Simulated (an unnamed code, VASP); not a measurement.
# BeTe: VASP beside the unnamed code, part 2 of 2

Wanted: the spread between two codes on one cell, functional and k mesh. The cell is taken from a series of runs on this material, whose earlier steps may have relaxed, scaled, displaced or heated it; both programs get it as it stands.

VASP 6.6.1 and the unnamed code.

So far: Starting point; the unnamed code: relaxation of cell and atoms, r2SCAN; VASP: relaxation of cell and atoms, r2SCAN.

### Step 3. VASP: relaxation of cell and atoms, r2SCAN (continued)

Level of this step: VASP Kohn-Sham DFT of a periodic cell, r2SCAN, VASP PAW PBE potentials, recommended; plane waves and PAW (Be, Te) (VASP).

Numbers of over 12 decimals in the logs are rounded to 6 here.

OUTCAR, selected parts (step 3):

```text
 ion  position               nearest neighbor table
   1  0.000  0.000  0.000-   2 2.40   2 2.40   2 2.40   2 2.40
   2  0.250  0.250  0.250-   1 2.40   1 2.40   1 2.40   1 2.40

----------------------------------------------------------------------------------------

  volume of cell :      42.5079

  direct lattice vectors                    reciprocal lattice vectors
     0.000000000  2.770000000  2.770000000    -0.180505415  0.180505415  0.180505415
     2.770000000  0.000000000  2.770000000     0.180505415 -0.180505415  0.180505415
     2.770000000  2.770000000  0.000000000     0.180505415  0.180505415 -0.180505415

 Following reciprocal coordinates:
            Coordinates               Weight
  0.000000  0.000000  0.000000      1.000000
  0.125000  0.000000  0.000000      8.000000
  0.250000  0.000000  0.000000      8.000000
  0.375000  0.000000  0.000000      8.000000
  0.500000  0.000000  0.000000      4.000000
  0.125000  0.125000  0.000000      6.000000
  0.250000  0.125000  0.000000     24.000000
  0.375000  0.125000  0.000000     24.000000
  0.500000  0.125000  0.000000     24.000000
 -0.375000  0.125000  0.000000     24.000000
 -0.250000  0.125000  0.000000     24.000000
 -0.125000  0.125000  0.000000     12.000000
  0.250000  0.250000  0.000000      6.000000
  0.375000  0.250000  0.000000     24.000000
  0.500000  0.250000  0.000000     24.000000
 -0.375000  0.250000  0.000000     24.000000
 -0.250000  0.250000  0.000000     12.000000
  0.375000  0.375000  0.000000      6.000000
  0.500000  0.375000  0.000000     24.000000
 -0.375000  0.375000  0.000000     12.000000
  0.500000  0.500000  0.000000      3.000000
  0.375000  0.250000  0.125000     24.000000
  0.500000  0.250000  0.125000     48.000000
 -0.375000  0.250000  0.125000     24.000000
 [... further k-points ...]
   k-points           NKPTS =     29   k-points in BZ     NKDIM =     29   number of bands    NBANDS=      8
   number of dos      NEDOS =    301   number of ions     NIONS =      2
[...]
2       1.3973      2.00000
      3       4.0826      2.00000
      4       4.0826      2.00000
      5       8.5228      0.00000
      6       9.6830      0.00000
      7       9.6830      0.00000
      8      12.3861      0.00000

 k-point     4 :       0.3750    0.0000    0.0000
  band No.  band energies     occupation
      1      -6.8015      2.00000
      2      -0.2407      2.00000
      3       3.7378      2.00000
      4       3.7378      2.00000
      5       8.3319      0.00000
      6       9.8159      0.00000
      7       9.8159      0.00000
      8      13.2726      0.00000

 k-point     5 :       0.5000    0.0000    0.0000
  band No.  band energies     occupation
      1      -6.5193      2.00000
      2      -0.9011      2.00000
      3       3.6133      2.00000
      4       3.6133      2.00000
      5       8.2640      0.00000
      6       9.7816      0.00000
      7       9.7816      0.00000
      8      13.2308      0.00000

 k-point     6 :       0.1250    0.1250    0.0000
  band No.  band energies     occupation
      1      -7.7147      2.00000
      2       3.6686      2.00000
      3       4.1030      2.00000
      4       4.1030      2.00000
      5       8.4090      0.00000
      6       9.7651      0.00000
      7       9.7651      0.00000
      8      10.1022      0.00000

 [... further k-points ...]

------------------------ aborting loop because EDIFF is reached ----------------------------------------

  FORCE on cell =-STRESS in cart. coord.  units (eV):
  Direction    XX          YY          ZZ          XY          YZ          ZX
  --------------------------------------------------------------------------------------
  augment   -24.49579   -24.49579   -24.49579    -0.00000    -0.00000    -0.00000
  -------------------------------------------------------------------------------------
  Total        0.0043339      0.0043339      0.0043339     -0.0000000      0.0000000      0.0000000
  in kB        0.1530047      0.1530047      0.1530047     -0.0000000      0.0000000      0.0000000
  external PRESSURE =       0.1530047 kB  Pullay stress =       0.0000000 kB

 VOLUME and BASIS-vectors are now :
 -----------------------------------------------------------------------------
  energy-cutoff  :      600.00
  volume of cell :       45.38
      direct lattice vectors                 reciprocal lattice vectors
     0.000000000  2.831083613  2.831083613    -0.176610821  0.176610821  0.176610821
     2.831083613  0.000000000  2.831083613     0.176610821 -0.176610821  0.176610821
     2.831083613  2.831083613 -0.000000000     0.176610821  0.176610821 -0.176610821

 POSITION                                       TOTAL-FORCE (eV/Angst)
 -----------------------------------------------------------------------------------
      0.00000      0.00000      0.00000        -0.000000     -0.000000     -0.000000
      1.41554      1.41554      1.41554         0.000000      0.000000      0.000000
 -----------------------------------------------------------------------------------
    total drift:                                0.000000      0.000000      0.000000

  FREE ENERGIE OF THE ION-ELECTRON SYSTEM (eV)
  ---------------------------------------------------
  free  energy   TOTEN  =       -30.6852781496 eV

  energy  without entropy=      -30.6852781496  energy(sigma->0) =      -30.68527815

 reached required accuracy - stopping structural energy minimisation

[... 18 further parts left out ...]
```

CONTCAR:

```
BeTe
   1.00000000000000
     0.0000000000000000    2.8310836127280972    2.8310836127280972
     2.8310836127280972    0.0000000000000000    2.8310836127280972
     2.8310836127280972    2.8310836127280972   -0.0000000000000000
  Be              Te
     1     1
Direct
     0.0000000000000000    0.0000000000000000    0.0000000000000000
     0.2500000000000000    0.2500000000000000    0.2500000000000000
```

### Step 4. Differences

Known differences besides the potentials themselves: VASP keeps PBE cores, the unnamed code makes them for the functional; the data sets hold 18 valence electrons in the unnamed code (on its default PAW (the set named soft_2) files) and 8 in VASP; the cutoff is 500 eV in the unnamed code and 600 eV in VASP; the unnamed code adds a Pulay correction to the stress that steers its cell, VASP none. Total energies have different zeros and are not compared.

Compared:

```
                                         quantity  unnamed  VASP  difference
                                      volume (Å³)   45.26  45.38     -0.28 %
edge a after relaxation, in the typed setting (Å)   4.000  4.004     -0.09 %
```

### Step 5. Summary of results

```
difference in volume (relaxation of cell and atoms, r2SCAN) : -0.28 %
```

The difference in volume is -0.28 % (relaxation of cell and atoms, r2SCAN), within the 1.2 % picked in this series as the mark of a large difference, as far as the stopping tolerances let one tell. The data sets hold unlike numbers of valence electrons (18 in the unnamed code and 8 in VASP), so part of the differences may come from the potentials. Such differences can come from data sets, numerical settings and the points named under the comparisons, not from the functional's error against experiment.

Measured cost of the runs behind these results (cell relaxation, r2SCAN, BeTe, 2 atoms, k-mesh 8×8×8), on shared hosts:

| program | cutoff | hardware | wall time |
| --- | --- | --- | --- |
| VASP | 600 eV | 1 MPI rank of an x86-64 processor (model not recorded) | not given |
| unnamed code | 500 eV | 4 threads of Arm Neoverse N1 | 10 s |

[Lines on the potential files, build, host, timing and source positions are cut from VASP's logs without a mark.]

[Logs are printed without paths, hosts, clocks, repeated set-up lines and the standing remarks that a program may print on its own settings, such as how far it seeks lower states.]

[Hosts, paths, dates, database ids (printed as entryN), source tags and the programs' standing remarks are cut or masked in the printed files.]

[VASP runs that did not converge can be left out without a line of their own.]
